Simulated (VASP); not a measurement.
# Zn2CuNi (P4/mmm) in VASP: a series of runs, part 2 of 2

VASP 6.6.1.

## 4. Single point, PBEsol, collinear spin, ferromagnetic start

INCAR

```
SYSTEM = Zn2CuNi
PREC = Accurate
ENCUT = 520
EDIFF = 1E-6
ISMEAR = 1
SIGMA = 0.1
LREAL = .FALSE.
LASPH = .TRUE.
NELM = 150
ALGO = Normal
ISIF = 2
LWAVE = .FALSE.
LCHARG = .FALSE.
ISPIN = 2
MAGMOM = 0.03 0.03 0.09 0.41
LORBIT = 11
NUPDOWN = 0.6
LMAXMIX = 4
GGA = PS
NBANDS = 34
```

KPOINTS

```
regular mesh
0
G
  8 8 4
  0 0 0
```

POSCAR

```
Zn2CuNi
1.0
    2.7558760000      0.0000000000      0.0000000000
    0.0000000000      2.7558760000      0.0000000000
    0.0000000000      0.0000000000      6.3476230000
Zn Cu Ni
2 1 1
Direct
    0.5000000000      0.5000000000      0.2586430000
    0.5000000000      0.5000000000      0.7413570000
    0.0000000000      0.0000000000      0.0000000000
    0.0000000000      0.0000000000      0.5000000000
```

Potentials or basis: VASP PAW PBE potentials, release 64 (Zn, Cu, Ni).

Started as:

```bash
$ cat potpaw_PBE.64/Zn/POTCAR potpaw_PBE.64/Cu/POTCAR potpaw_PBE.64/Ni/POTCAR > POTCAR
$ mpirun -np 1 vasp_std > vasp.out
```

OUTCAR:

```text
SYSTEM = Zn2CuNi
   PREC = Accurate
   ENCUT = 520
   EDIFF = 1E-6
   ISMEAR = 1
   LREAL = .FALSE.
   LASPH = .TRUE.
   NELM = 150
   ISIF = 2
   ISPIN = 2
   LORBIT = 11
   NUPDOWN = 0.6
   GGA = PS

 ion  position               nearest neighbor table
   1  0.500  0.500  0.259-   4 2.48   4 2.48   4 2.48   4 2.48   3 2.55   3 2.55   3 2.55   3 2.55

   2  0.500  0.500  0.741-   4 2.48   4 2.48   4 2.48   4 2.48   3 2.55   3 2.55   3 2.55   3 2.55

   3  0.000  0.000  0.000-   1 2.55   2 2.55   1 2.55   2 2.55   1 2.55   2 2.55   1 2.55   2 2.55

   4  0.000  0.000  0.500-   1 2.48   2 2.48   1 2.48   2 2.48   1 2.48   2 2.48   1 2.48   2 2.48

  LATTYP: Found a simple tetragonal cell.
 ALAT       =     2.7558760000
 C/A-ratio  =     2.3033050108

  Lattice vectors:

 A1 = (   2.7558760000,   0.0000000000,   0.0000000000)
 A2 = (   0.0000000000,   2.7558760000,   0.0000000000)
 A3 = (   0.0000000000,   0.0000000000,   6.3476230000)

Analysis of symmetry for initial positions (statically):
=====================================================================
 Subroutine PRICEL returns:
 Original cell was already a primitive cell.

 Routine SETGRP: Setting up the symmetry group for a
 simple tetragonal supercell.

 Subroutine GETGRP returns: Found 16 space group operations
 (whereof 16 operations were pure point group operations)
 out of a pool of 16 trial point group operations.

The static configuration has the point symmetry D_4h.

Analysis of symmetry for dynamics (positions and initial velocities):
=====================================================================
 Subroutine PRICEL returns:
 Original cell was already a primitive cell.

 Routine SETGRP: Setting up the symmetry group for a
 simple tetragonal supercell.

 Subroutine GETGRP returns: Found 16 space group operations
 (whereof 16 operations were pure point group operations)
 out of a pool of 16 trial point group operations.

The dynamic configuration has the point symmetry D_4h.

Analysis of structural, dynamic, and magnetic symmetry:
[... 165 lines left out ...]
 val. band max:        6.2454193257   @ k =   0.5000   0.3750   0.5000
 cond. band min:       5.7160137016   @ k =   0.5000   0.2500   0.2500
 fundamental gap:     -0.5294056242
 Fermi energy:         6.2534719647

 spin component 1

 k-point     1 :       0.0000    0.0000    0.0000
  band No.  band energies     occupation
      1      -4.5832      1.00000
      2      -2.2334      1.00000
      3      -1.9233      1.00000
      4      -1.8717      1.00000
      5      -1.7509      1.00000
      6      -1.1364      1.00000
[... 877 lines left out ...]
     33      21.0278      0.00000
     34      22.0540      0.00000

 [... further k-points ...]

 spin component 2

 k-point     1 :       0.0000    0.0000    0.0000
  band No.  band energies     occupation
      1      -4.4954      1.00000
      2      -2.1827      1.00000
      3      -1.8980      1.00000
      4      -1.8434      1.00000
      5      -1.7335      1.00000
      6      -1.1189      1.00000
[... 877 lines left out ...]
     33      21.1070      0.00000
     34      22.1768      0.00000

 [... further k-points ...]

------------------------ aborting loop because EDIFF is reached ----------------------------------------

  FORCE on cell =-STRESS in cart. coord.  units (eV):
  Direction    XX          YY          ZZ          XY          YZ          ZX
  --------------------------------------------------------------------------------------
  -------------------------------------------------------------------------------------
  Total       -0.3531951     -0.3531951     -0.0453939      0.0000000     -0.0000000      0.0000000
  in kB      -11.7380171    -11.7380171     -1.5086131      0.0000000     -0.0000000      0.0000000
  external PRESSURE =      -8.3282158 kB  Pullay stress =       0.0000000 kB

 VOLUME and BASIS-vectors are now :
 -----------------------------------------------------------------------------
  energy-cutoff  :      520.00
  volume of cell :       48.21
      direct lattice vectors                 reciprocal lattice vectors
     2.755876000  0.000000000  0.000000000     0.362861029  0.000000000  0.000000000
     0.000000000  2.755876000  0.000000000     0.000000000  0.362861029  0.000000000
     0.000000000  0.000000000  6.347623000     0.000000000  0.000000000  0.157539287

 POSITION                                       TOTAL-FORCE (eV/Angst)
 -----------------------------------------------------------------------------------
      1.37794      1.37794      1.64177         0.000000      0.000000     -0.005729
      1.37794      1.37794      4.70585        -0.000000      0.000000      0.005729
      0.00000      0.00000      0.00000        -0.000000      0.000000      0.000000
      0.00000      0.00000      3.17381        -0.000000      0.000000      0.000000
 -----------------------------------------------------------------------------------
    total drift:                               -0.000000      0.000000      0.000000

  FREE ENERGIE OF THE ION-ELECTRON SYSTEM (eV)
  ---------------------------------------------------
  free  energy   TOTEN  =       -14.2448365970 eV

  energy  without entropy=      -14.2433868987  energy(sigma->0) =      -14.24435336

 total charge

# of ion       s       p       d       tot
------------------------------------------
    1        0.607   0.567   9.745  10.919
    2        0.607   0.567   9.745  10.919
    3        0.436   0.396   9.175  10.007
    4        0.446   0.460   8.427   9.333
--------------------------------------------------
tot          2.095   1.991  37.092  41.178

 magnetization (x)

# of ion       s       p       d       tot
------------------------------------------
    1        0.005   0.022   0.007   0.035
    2        0.005   0.022   0.007   0.035
    3        0.015   0.025   0.044   0.083
    4        0.013   0.017   0.337   0.367
--------------------------------------------------
tot          0.039   0.086   0.395   0.520
```

It took 3.6 min on 1 thread of Intel Xeon 8259CL, shared host; peak memory 0.25 GiB.

Results:

```
Free energy                                           : -14.2448 eV
Pressure                                              : -0.8 GPa
Largest force                                         : 0.006 eV/Å
Net moment                                            : 0.60 μB per cell
Site moments                                          : Zn +0.04; Cu +0.08; Ni +0.37 μB
Valence electrons inside the program's atomic spheres : Zn 10.92; Cu 10.01; Ni 9.33
```

Forces in eV/Å, atoms in the order of the input:
```
Zn   0.000  0.000 -0.006
Zn   0.000  0.000  0.006
Cu   0.000  0.000  0.000
Ni   0.000  0.000  0.000
```

Caveat: the PAW data sets were made with another functional, which shifts forces and pressure a little; the total moment is fixed, so each spin has its own Fermi level and the state may be an excited one.

## 5. Single point, PBEsol, collinear spin, ferromagnetic start

INCAR

```
PREC = Accurate
ENCUT = 520
EDIFF = 1E-6
ISMEAR = 1
SIGMA = 0.1
LREAL = F
LASPH = T
NELM = 150
ALGO = Normal
ISIF = 2
LWAVE = F
LCHARG = F
ISPIN = 2
MAGMOM = 0.05 0.05 0.14 0.56
LORBIT = 11
NUPDOWN = 0.9
LMAXMIX = 4
GGA = PS
NBANDS = 34
```

KPOINTS

```
Automatic mesh
0
Gamma
  8 8 4
```

POSCAR is that of step 4.

Started as:

```bash
$ cat potpaw_PBE.64/Zn/POTCAR potpaw_PBE.64/Cu/POTCAR potpaw_PBE.64/Ni/POTCAR > POTCAR
$ mpirun -np 1 vasp_std > vasp.out
```

Run time: 3.7 min. Hardware: 1 thread of Intel Xeon 8259CL, shared host; peak memory 0.25 GiB.

The run converged. Its results:

```
Free energy                                           : -14.1368 eV
Pressure                                              : -0.3 GPa
Largest force                                         : 0.034 eV/Å
Net moment                                            : 0.90 μB per cell
Site moments                                          : Zn +0.06; Cu +0.13; Ni +0.52 μB
Valence electrons inside the program's atomic spheres : Zn 10.92; Cu 10.01; Ni 9.33
```

Forces on the atoms (eV/Å):
```
Zn   0.000  0.000 -0.034
Zn   0.000  0.000  0.034
Cu   0.000  0.000  0.000
Ni   0.000  0.000  0.000
```

Stress tensor (GPa, compression positive):
```
-0.33  0.00  0.00
 0.00 -0.33  0.00
 0.00  0.00 -0.18
```

Caveat: the PAW data sets were made with another functional, which shifts forces and pressure a little; the total moment is fixed, so each spin has its own Fermi level and the state may be an excited one.

## 6. The runs side by side

```csv
spin,fixed moment (μB),pressure (GPa),moment (μB),largest force (eV/Å)
"collinear, zero start",0.0,-1.3,0.00,0.03
"collinear, ferromagnetic start",0.3,-1.2,0.30,0.01
"collinear, ferromagnetic start",0.6,-0.8,0.60,0.01
"collinear, ferromagnetic start",0.9,-0.3,0.90,0.03
```

Alike in all rows: task single point; level PBEsol; potentials or basis VASP PAW PBE potentials, release 64 (Zn, Cu, Ni); cell as given; k mesh 8 × 8 × 4; cutoff (eV) 520; smearing methfessel-paxton 0.1 eV.

Caveats: the PAW data sets were made with another functional, which shifts forces and pressure a little; the total moment is fixed, so each spin has its own Fermi level and the state may be an excited one (at least some runs); the total moment is fixed, so each spin has its own Fermi level (at least some runs).

Absolute energies hang on the potentials; compare differences alone.
